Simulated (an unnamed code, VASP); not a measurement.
# FeNi (Tetrataenite) in two plane-wave programs, part 2 of 2

Aim: how closely do two programs agree when they are given the same cell, functional and k mesh?  The cell comes out of the VASP series on this material, whose earlier steps may have relaxed, scaled or displaced it; both programs get it as it stands.

VASP 6.6.1 and the unnamed code.

So far: Starting point; VASP: relaxation of cell and atoms, PBEsol.

### Step 3. The unnamed code: relaxation of cell and atoms, PBEsol

Level of this step: the unnamed code beside VASP: Kohn-Sham DFT, plane waves, PBEsol (unnamed code).

The unnamed code runs on its default PAW (the set named soft_2) files.

The same cell, functional, mesh and smearing now go to the unnamed code, which takes its cutoff from its data sets.

Input file input.yaml:

```yaml
crystal:
  lattice:
    - [2.4680860064, 0.0, 0.0]
    - [0.0, 2.4680860064, 0.0]
    - [0.0, 0.0, 3.5321317086]
  atoms:
    - { symbol: Ni, position: [0.5, 0.5, 0.5], spin: 1.0 }
    - { symbol: Fe, position: [0.0, 0.0, 0.0], spin: 3.0 }
hamiltonian:
  xc: pbesol
  pseudopotentials: { kind: paw }
magnetization:
  spin_polarized: true
kpoints:
  mp_grid: { grid: [18, 18, 12] }
scf:
  occupations: { method: methfessel_paxton, width: 0.15 }
relax:
  f_tol: 0.01
  max_steps: 60
  cell: { stress_tol: 0.05 }
output:
  forces: true
  stress: true
```

The run is started by

```bash
$ dft run input.yaml --threads 4 --pin off --max-ram 9216MiB --backend cpu --events-out ev --progress --plain --runs-dir out
```

Numbers of over 12 decimals in the logs are rounded to 6 here.

The program printed:

```text
Engine: dft, aarch64-unknown-linux-gnu
Pseudopotentials: kind: paw
Pseudopotential: Ni, paw, valence charge 18, recommended cutoff 420 eV (normal), Ni.paw
Pseudopotential: Fe, paw, valence charge 16, recommended cutoff 420 eV (normal), Fe.paw
Functional definition: PBEsol
  exchange = pbesol_x
  correlation = pbesol_c
Crystal: 2 atoms, lattice volume = 21.516 Å³
Basis set: ecut = 420 eV, 403 PW (Γ), exchange–correlation on 36×36×48 points (8 copies of the dense FFT grid, shifted against one another)
Bands: 23, of which v1, the nominal top of the filled ones, is band 17 counted from 1 (16 counted from 0)
Symmetry: 16 space group operations
Space group: P4/mmm (ITA 123), of the structure as read, at distance tolerance 2.8e-5 Å
Magnetic group: BNS 123.339 (UNI 999), of the structure as read, at distance tolerance 2.8e-5 Å
k-points: 385 of 3888
Non-local potential: Ni, projectors of the file, l = 0: 3, l = 1: 2, l = 2: 3, l = 3: 1
Non-local potential: Fe, projectors of the file, l = 0: 3, l = 1: 2, l = 2: 3, l = 3: 1
PAW form: soft (Blöchl's): semilocal exchange-correlation on the pseudo side does not see the compensation charge
PAW frozen core: Ni, regenerated for the run's functional, and the local potential with it (the file was generated under x = pbe(κ = 0.804, μ = 0.219515), c = pbe(β = 0.066725))
PAW frozen core: Fe, regenerated for the run's functional, and the local potential with it (the file was generated under x = pbe(κ = 0.804, μ = 0.219515), c = pbe(β = 0.066725))
PAW one-centre angular grid: Ni, 590 points (default); XC on 64 Gauss nodes
PAW one-centre angular grid: Fe, 590 points (default); XC on 64 Gauss nodes
Initial density: superposition of atomic densities (chi_scale 0.1, normalization cell)
Starting moments: Σ|m| = 4 μB on 2 of 2 sites
Initial wavefunctions: pseudopotential atomic-orbital guess
Functional: x = pbesol(κ = 0.804, μ = 0.123457), c = pbesol(β = 0.046)
SCF iter   1: F=—  HF=-10253.324796 eV  |F-HF|=—  |Δ(HF+E_count)|=         —  Δρ=7.80e-2 (↑6.52e-2 ↓7.80e-2)  dr2=2.54e0  dr2_m=8.01e-2  M=3.457 μB ∫|m|=3.598 μB  β_m=0.30  ethr=3.10e-3  ⟨swp⟩=4.6  Hψ=63498  notcnv=0
Mixer restart at iter 1: flushing history
preconditioner: auto → none  [metal: Δε(μ)=0.009 eV  Ē_g=9.327 eV  σ=0.150 eV  W_gap=0.03  n_scr=6 (ndim 8)  ℏωp=34.0 eV  f_vac=0.000  D(μ)=1.61/eV (n_scr^D=20)  sad-step TF]
SCF iter   2: F=—  HF=-10252.517327 eV  |F-HF|=—  |Δ(HF+E_count)|=   8.07e-1  Δρ=3.20e-2 (↑1.93e-2 ↓3.20e-2)  dr2=3.04e-1  dr2_m=4.01e-2  M=3.443 μB ∫|m|=3.609 μB  β_m=0.33  ethr=3.10e-3  ⟨swp⟩=2.5  Hψ=33012  notcnv=0  defer=922
SCF iter   3: F=—  HF=-10253.070780 eV  |F-HF|=—  |Δ(HF+E_count)|=   5.53e-1  Δρ=1.98e-2 (↑1.98e-2 ↓1.53e-2)  dr2=1.35e-1  dr2_m=2.29e-2  M=3.402 μB ∫|m|=3.597 μB  β_m=0.31  ethr=8.93e-4  ⟨swp⟩=2.3  Hψ=29013  notcnv=0  defer=922
SCF iter   4: F=—  HF=-10253.313260 eV  |F-HF|=—  |Δ(HF+E_count)|=         —  Δρ=2.61e-2 (↑1.08e-2 ↓2.61e-2)  dr2=8.10e-2  dr2_m=4.43e-2  M=3.243 μB ∫|m|=3.433 μB  β_m=0.31  ethr=3.98e-4  ⟨swp⟩=2.2  Hψ=30603  notcnv=0  defer=889
Mixer restart at iter 4: flushing history
SCF iter   5: F=—  HF=-10253.586589 eV  |F-HF|=—  |Δ(HF+E_count)|=   2.73e-1  Δρ=1.17e-2 (↑1.09e-2 ↓1.17e-2)  dr2=3.45e-2  dr2_m=1.60e-2  M=3.237 μB ∫|m|=3.439 μB  β_m=0.32  ethr=2.38e-4  ⟨swp⟩=2.0  Hψ=28935  notcnv=0  defer=886
SCF iter   6: F=—  HF=-10253.717014 eV  |F-HF|=—  |Δ(HF+E_count)|=   1.30e-1  Δρ=1.91e-2 (↑7.01e-3 ↓1.91e-2)  dr2=6.47e-2  dr2_m=1.82e-2  M=3.205 μB ∫|m|=3.414 μB  β_m=0.09  ethr=1.01e-4  ⟨swp⟩=2.6  Hψ=33874  notcnv=0  defer=850
SCF iter   7: F=—  HF=-10253.784123 eV  |F-HF|=—  |Δ(HF+E_count)|=   6.71e-2  Δρ=9.91e-3 (↑4.66e-3 ↓9.91e-3)  dr2=6.22e-3  dr2_m=9.21e-3  M=3.204 μB ∫|m|=3.418 μB  β_m=0.26  ethr=1.01e-4  ⟨swp⟩=2.1  Hψ=27520  notcnv=0  defer=841
SCF iter   8: F=—  HF=-10253.911554 eV  |F-HF|=—  |Δ(HF+E_count)|=   1.27e-1  Δρ=3.92e-3 (↑2.39e-3 ↓3.92e-3)  dr2=1.76e-3  dr2_m=1.50e-3  M=3.180 μB ∫|m|=3.408 μB  β_m=0.30  ethr=1.83e-5  ⟨swp⟩=2.2  Hψ=31173  notcnv=0  defer=845
SCF iter   9: F=—  HF=-10253.939914 eV  |F-HF|=—  |Δ(HF+E_count)|=   2.84e-2  Δρ=5.98e-4 (↑4.41e-4 ↓5.98e-4)  dr2=9.07e-5  dr2_m=1.58e-5  M=3.156 μB ∫|m|=3.395 μB  β_m=0.29  ethr=5.18e-6  ⟨swp⟩=2.0  Hψ=35995  notcnv=0  defer=841
SCF iter  10: F=—  HF=-10253.940140 eV  |F-HF|=—  |Δ(HF+E_count)|=   2.26e-4  Δρ=2.65e-4 (↑2.13e-4 ↓2.65e-4)  dr2=3.45e-6  dr2_m=8.47e-6  M=3.158 μB ∫|m|=3.396 μB  β_m=0.65  ethr=2.67e-7  ⟨swp⟩=2.1  Hψ=26288  notcnv=0  defer=837
SCF iter  11: F=—  HF=-10253.933361 eV  |F-HF|=—  |Δ(HF+E_count)|=         —  Δρ=3.25e-4 (↑8.10e-5 ↓3.25e-4)  dr2=2.20e-5  dr2_m=4.05e-6  M=3.158 μB ∫|m|=3.397 μB  β_m=0.65  ethr=1.01e-8  ⟨swp⟩=2.0  Hψ=29852  notcnv=0  defer=837
Mixer restart at iter 11: flushing history
iteration 11: the input's own smearing fills from here on; a Gaussian of 0.15 eV has filled iterations ahead of it
SCF iter  12: F=—  HF=-10253.933419 eV  |F-HF|=—  |Δ(HF+E_count)|=   5.75e-5  S|Δr|=    0.00e0  Δρ=1.46e-3 (↑7.14e-4 ↓1.46e-3)  dr2=8.82e-4  dr2_m=2.85e-5  M=3.157 μB ∫|m|=3.396 μB  β_m=0.38  ethr=1.01e-8  ⟨swp⟩=2.5  Hψ=31544  notcnv=0  defer=837  recentre
SCF iter  13: F=—  HF=-10253.933364 eV  |F-HF|=—  |Δ(HF+E_count)|=   5.46e-5  S|Δr|=    0.00e0  Δρ=4.69e-4 (↑2.00e-4 ↓4.69e-4)  dr2=8.07e-5  dr2_m=6.17e-6  M=3.158 μB ∫|m|=3.397 μB  β_m=0.27  ethr=1.01e-8  ⟨swp⟩=2.4  Hψ=31466  notcnv=0  defer=837
SCF iter  14: F=—  HF=-10253.933359 eV  |F-HF|=—  |Δ(HF+E_count)|=   5.05e-6  S|Δr|=    0.00e0  Δρ=9.56e-5 (↑3.26e-5 ↓9.56e-5)  dr2=7.49e-7  dr2_m=7.09e-7  M=3.158 μB ∫|m|=3.397 μB  β_m=0.35  ethr=1.01e-8  ⟨swp⟩=2.1  Hψ=24066  notcnv=0  defer=837
SCF iter  15: F=—  HF=-10253.933359 eV  |F-HF|=—  |Δ(HF+E_count)|=   1.20e-7  S|Δr|=    0.00e0  Δρ=2.13e-5 (↑1.60e-5 ↓2.13e-5)  dr2=4.51e-8  dr2_m=5.25e-8  M=3.158 μB ∫|m|=3.397 μB  β_m=0.49  ethr=2.94e-10  ⟨swp⟩=3.0  Hψ=65340  notcnv=0
SCF iter  16: F=-10253.933359 eV  HF=-10253.933359 eV  |F-HF|=2.80e-9  |Δ(HF+E_count)|=   5.50e-9  S|Δr|=    0.00e0  Δρ=5.74e-6 (↑5.74e-6 ↓4.66e-6)  dr2=5.34e-9  dr2_m=3.30e-9  M=3.158 μB ∫|m|=3.397 μB  ethr=1.33e-10  ⟨swp⟩=3.5  Hψ=48433  notcnv=0
SCF 1 converged in 16 iterations: F = -10253.933359 eV  dr2 = 5.34e-9
  greatest PAW one-centre occupation: 1.002 electrons in one spin orbital (limit 2), on the Fe atom at site 1 (counted from 0), in its partial waves of l = 1
relax step   1: F+E_penalty+E_count = -10253.93335918 eV  Δ(F+E_penalty+E_count) = +0.000e0 eV  max|allowed force component| = 2.465e-30 eV/Å  Δτ_max = 0.0000 Å  P = +0.051 GPa  Ω = 21.516 Å³  (16 SCF iters, dr2 threshold 1.00e-7 eV, accepted)
[...]
relax step   2: F+E_penalty+E_count = -10253.93336114 eV  Δ(F+E_penalty+E_count) = -1.954e-6 eV  max|allowed force component| = 1.972e-31 eV/Å  Δτ_max = 0.0000 Å  P = +0.022 GPa  Ω = 21.518 Å³  energy of the carried Pulay correction = -1.344e-6 eV  (5 SCF iters, dr2 threshold 4.71e-8 eV, accepted)
[...]
relax step   3: F+E_penalty+E_count = -10253.93336219 eV  Δ(F+E_penalty+E_count) = -1.056e-6 eV  max|allowed force component| = 9.466e-30 eV/Å  Δτ_max = 0.0000 Å  P = -0.000 GPa  Ω = 21.520 Å³  energy of the carried Pulay correction = -2.158e-6 eV  (5 SCF iters, dr2 threshold 1.43e-8 eV, accepted)
[...]
relax step   4: F+E_penalty+E_count = -10253.93336439 eV  Δ(F+E_penalty+E_count) = -2.202e-6 eV  max|allowed force component| = 9.861e-32 eV/Å  Δτ_max = 0.0000 Å  P = -0.001 GPa  Ω = 21.520 Å³  stress off target by 1.27e-3 GPa  SCF on the basis re-selected at this cell (its energy is not comparable with the rows above)  (7 SCF iters)
basis re-selected at this cell: Δ(F+E_penalty+E_count) = -2.202e-6 eV, ΔP = -0.000 GPa vs the last step (what re-selecting the basis moved, of the pressure what is left beyond the Pulay correction that the steps carried, after the strain that the cell walked since its last selection, with what the two solves' SCF thresholds leave and, on support functions, any second-order correction that the steps lacked; it is no m [...]
SCF converged after 7 iterations
Stability not checked: this state was not tested for a lower state beside it, because cold or Methfessel-Paxton smearing, or corrected tetrahedra, fill the levels in a way that the test cannot read (fill_not_monotonic; see scf.lower_state_search)
Magnetization: 3.1577 μB (18.5789 up, 15.4211 down)
Absolute magnetization: 3.3975 μB (∫|ρ↑−ρ↓|, with the PAW one-centre terms)
Spin contamination: 0.0667 ħ² per cell (⟨S²⟩ above its minimum at these occupations)
Per-site moments (μB) at R_I (Å): [(0.683267, 1.017896), (2.537654, 1.017896)]
Free energy (F): -10253.933364 eV
Harris-Foulkes:  -10253.933364 eV  (|F-HF|=7.28e-12)
Internal energy: -10253.934074 eV  (E = F + TS)
E sigma→0 (E₀):  -10253.933542 eV
Entropy (-TS):   0.000709 eV (0.355 meV/atom)
Fermi energy:    19.069699 eV
--- Per-component energies (eV) ---
  E_band       = -474.655495
  E_kinetic    = 634.015933
  E_local      = -5434.420433  (includes V_loc(G=0)·N_el)
  E_nonlocal   = 855.437845
  E_hartree    = 2275.327747
  E_xc         = -202.313413
  E_vxc        = -261.710381  (∫ρ·V_xc dr)
  E_paw        = -2928.807383  (= ΣΔE_a)
  E_vpaw       = -818.635105  (= ΣTr[D̂ρ^β])
  E_aug_tail   = 0.001293  (compensation charges beyond the density's cutoff)
  E_ewald      = -5453.552153
  E_core_change = 0.376491  (= ΣΔE_core)
  E_smearing   = 0.000709  (= −TS)
  E_closure    = -0.000000  (closes the sum)
  Σ components = -10253.933364   (vs F -10253.933364, Δ=0.00e0)
--- Forces (eV/Å), atoms counted from 1 ---
  atom   1  Ni     0.00000000     0.00000000     0.00000000
  atom   2  Fe     0.00000000     0.00000000     0.00000000
  max |Σ_I F_I| component: 1.97e-31 eV/Å
--- Stress (GPa, compression-positive) ---
       -0.001265       0.000000       0.000000
        0.000000      -0.001265       0.000000
        0.000000       0.000000       0.000022
  P = ⅓ Tr σ = -0.0008 GPa (-0.008 kbar)
--- Relaxed structure (3 steps of the walk, 3 accepted, 1 SCFs on fresh bases) ---
  F+E_penalty+E_count = -10253.93336439 eV   max|allowed force component| = 9.861e-32 eV/Å   (the final SCF, on the basis selected at the relaxed cell)
  cell:  # Å, volume = 21.5202 Å³
    - [2.467626, 0, 0.0]
    - [0, 2.467626, 0.0]
    - [0.0, 0.0, 3.534180]
  atoms:
    - { symbol: Ni, position: [0.5, 0.5, 0.5] }
    - { symbol: Fe, position: [0, 0, 0.0] }
```

The job ended after 41 s (4 threads of Arm Neoverse N1, shared host; peak memory 0.58 GiB; 2.6 min of CPU time).

### Step 4. Side by side

Known differences besides the PAW data sets themselves: both relaxations stop at a tolerance, which leaves soft axes loose, and VASP keeps its plane-wave basis; the data sets hold 34 valence electrons in the unnamed code (default PAW (the set named soft_2) files) and 18 in VASP; the cutoff is 420 eV in the unnamed code and 450 eV in VASP; the unnamed code makes its cores anew for this functional, VASP keeps those of its PBE data sets; VASP leaves aspherical gradient terms in its spheres out (LASPH is not set), the unnamed code keeps them; the unnamed code adds a Pulay correction to the stress that steers its cell, VASP none; site moments are counted in spheres of each program's own size. Total energies have different zeros and are not compared.

Compared:

```
                                         quantity  unnamed  VASP  difference
                                      volume (Å³)   21.52  21.52     +0.02 %
edge a after relaxation, in the typed setting (Å)   2.468  2.468     -0.02 %
edge c after relaxation, in the typed setting (Å)   3.534  3.532     +0.06 %
                                total moment (μB)    3.16   3.17       -0.01
                               moment on Fe2 (μB)    2.54   2.54        0.00
                               moment on Ni1 (μB)    0.68   0.61       +0.07
```

The walks stopped with 0.00 GPa left in the unnamed code and 0.03 GPa in VASP; each walk ends within a tolerance, so the volume difference is uncertain by about these residues over the bulk modulus, most in soft cells.

### Step 5. VASP: relaxation of cell and atoms, PBE

The relaxed volume is the usual yardstick between codes: its relative difference is about their pressure difference at one cell divided by the bulk modulus. The cell compared in this pair holds 22.60 Å³, against 21.52 Å³ for the pair before.

Input file INCAR:

```
SYSTEM = FeNi
PREC = Accurate
ENCUT = 450
EDIFF = 1E-06
NELM = 100
ISMEAR = 1
SIGMA = 0.15
LREAL = .FALSE.
ALGO = Normal
GGA = PE
NBANDS = 16
ISPIN = 2
MAGMOM = 1 3
LMAXMIX = 4
LORBIT = 11
LWAVE = .FALSE.
LCHARG = .FALSE.
KPAR = 4
IBRION = 2
NSW = 50
ISIF = 3
EDIFFG = -0.006
```

Input file POSCAR:

```
FeNi
1.0
    2.5109465311      0.0000000000      0.0000000000
    0.0000000000      2.5109465311      0.0000000000
    0.0000000000      0.0000000000      3.5837543451
Ni Fe
1 1
Direct
    0.5000000000      0.5000000000      0.5000000000
    0.0000000000      0.0000000000      0.0000000000
```

Input file KPOINTS:

```
Automatic mesh
0
Gamma
18 18 12
0 0 0
```

Potentials, in the order of the species: Ni and Fe (PBE family, release 64).

The run is started by

```bash
$ mpirun -np 4 vasp_std
```

The program printed:

```text
[banner, memory and clock lines left out]
running    4 mpi-ranks, on    1 nodes
[...]
LDA part: xc-table for (Slater+PW92), standard interpolation
 POSCAR, INCAR and KPOINTS ok, starting setup
[...]
entering main loop
       N       E                     dE             d eps       ncg     rms          rms(c)
DAV:   1     0.717537328459E+02    0.71754E+02   -0.80716E+03 26208   0.140E+03
DAV:   2    -0.138454477951E+02   -0.85599E+02   -0.78695E+02 24776   0.230E+02
DAV:   3    -0.158242689237E+02   -0.19788E+01   -0.19400E+01 30136   0.486E+01
DAV:   4    -0.158436433782E+02   -0.19374E-01   -0.19371E-01 32920   0.389E+00
[...]
DAV:  13    -0.138388166256E+02    0.96393E-05   -0.25872E-05 37864   0.133E-01    0.340E-02
DAV:  14    -0.138388186945E+02   -0.20689E-05   -0.71153E-06 32312   0.570E-02    0.101E-02
DAV:  15    -0.138388190763E+02   -0.38184E-06   -0.10007E-06 14296   0.235E-02
   1 F= -.13838819E+02 E0= -.13838764E+02  d E =-.138388E+02  mag=     3.2452
[...]
reached required accuracy - stopping structural energy minimisation
```

From OUTCAR (step 5):

```text
  Total       -0.0026064     -0.0026064      0.0026705      0.0000000     -0.0000000     -0.0000000
  in kB       -0.1848180     -0.1848180      0.1893603      0.0000000     -0.0000000     -0.0000000
  external PRESSURE =      -0.0600919 kB  Pullay stress =       0.0000000 kB

 POSITION                                       TOTAL-FORCE (eV/Angst)
 -----------------------------------------------------------------------------------
      1.25547      1.25547      1.79188         0.000000      0.000000      0.000000
      0.00000      0.00000      0.00000         0.000000      0.000000      0.000000
 -----------------------------------------------------------------------------------
    total drift:                                0.000000     -0.000000     -0.000000

  FREE ENERGIE OF THE ION-ELECTRON SYSTEM (eV)
  ---------------------------------------------------
  free  energy   TOTEN  =       -13.8388190763 eV

  energy  without entropy=      -13.8386530493  energy(sigma->0) =      -13.83876373

 magnetization (x)
# of ion       s       p       d       tot
------------------------------------------
    1       -0.029  -0.065   0.708   0.614
    2        0.000  -0.023   2.665   2.642
--------------------------------------------------
tot         -0.029  -0.088   3.373   3.256

[... 2 parts as in an earlier step ...]

[... 2 further parts left out ...]
[key lines of the parts left out:]
E-fermi :   7.5389
```

### Step 6. The unnamed code: relaxation of cell and atoms, PBE

The same cell, functional, mesh and smearing now go to the unnamed code, which takes its cutoff from its data sets.

The cell comes out of the VASP series on this material, whose earlier steps may have relaxed, scaled or displaced it; both programs get it as it stands.

input.yaml, the sections that differ from step 3:

```yaml
crystal:
  lattice:
    - [2.5109465311, 0.0, 0.0]
    - [0.0, 2.5109465311, 0.0]
    - [0.0, 0.0, 3.5837543451]
  atoms:
    - { symbol: Ni, position: [0.5, 0.5, 0.5], spin: 1.0 }
    - { symbol: Fe, position: [0.0, 0.0, 0.0], spin: 3.0 }
hamiltonian:
  xc: pbe
  pseudopotentials: { kind: paw }
output:
  forces: true
  stress: true
  write_density: true
  write_potential: true
  elf: true
  volumetric_format: npy
# magnetization, kpoints, scf, relax: as in step 3
```

The run is started by

```bash
$ dft run input.yaml --threads 4 --pin off --max-ram 9216MiB --backend cpu --events-out ev --progress --plain --runs-dir out
```

The program printed:

```text
[...]
Crystal: 2 atoms, lattice volume = 22.595 Å³
Basis set: ecut = 420 eV, 451 PW (Γ), exchange–correlation on 36×36×48 points (8 copies of the dense FFT grid, shifted against one another)
Bands: 23, of which v1, the nominal top of the filled ones, is band 17 counted from 1 (16 counted from 0)
Symmetry: 16 space group operations
[...]
k-point 384 ↓: bands = [... 13 lower, 16.6192, 17.3947, 18.5597, 19.3913, 20.6074, 26.3650, 26.3650, 26.4519, ... 2 higher]
--- Relaxed structure (3 steps of the walk, 3 accepted, 1 SCFs on fresh bases) ---
[...]
cell:  # Å, volume = 22.6211 Å³
    - [2.512403, 0, 0]
    - [0, 2.512403, 0]
    - [0, 0, 3.583730]
  atoms:
    - { symbol: Ni, position: [0.5, 0.5, 0.500000] }
    - { symbol: Fe, position: [0, 0, 0] }
[key lines of the parts left out:]
SCF converged after 7 iterations
Magnetization: 3.2509 μB (18.6255 up, 15.3745 down)
Free energy (F): -10320.340915 eV
Fermi energy:    18.143450 eV
P = ⅓ Tr σ = -0.0017 GPa (-0.017 kbar)
```

Elapsed: 46 s, on 4 threads; peak memory 0.61 GiB.

### Step 7. Differences

The two programs side by side:

```
                                         quantity  unnamed  VASP  difference
                                      volume (Å³)   22.62  22.60     +0.12 %
edge a after relaxation, in the typed setting (Å)   2.512  2.511     +0.06 %
edge c after relaxation, in the typed setting (Å)   3.584  3.584     +0.00 %
                                total moment (μB)    3.25   3.25       +0.01
                               moment on Fe2 (μB)    2.66   2.64       +0.02
                               moment on Ni1 (μB)    0.68   0.61       +0.07
```

The walks stopped with 0.00 GPa left in the unnamed code and -0.01 GPa in VASP; each walk ends within a tolerance, so the volume difference is uncertain by about these residues over the bulk modulus, most in soft cells.

### Step 8. What came out

```
difference in edge c after relaxation, in the typed setting (relaxation of cell and atoms, PBEsol) : 0.059 %
difference in volume (relaxation of cell and atoms, PBE)                                           : 0.12 %
```

**Reading.** The difference in volume is 0.12 % (relaxation of cell and atoms, PBE), within the 1.2 % picked in this series as the mark of a large difference, as far as the stopping tolerances let one tell. How closely two codes agree says nothing of how well the functional describes the real material.

[Lines on the potential files, build, host, timing and source positions are cut from VASP's logs without a mark.]

[Logs are printed without paths, hosts, clocks, repeated set-up lines and the standing remarks that a program may print on its own settings, such as how far it seeks lower states.]

[Hosts, paths, dates, database ids (printed as entryN), source tags and the programs' standing remarks are cut or masked in the printed files.]
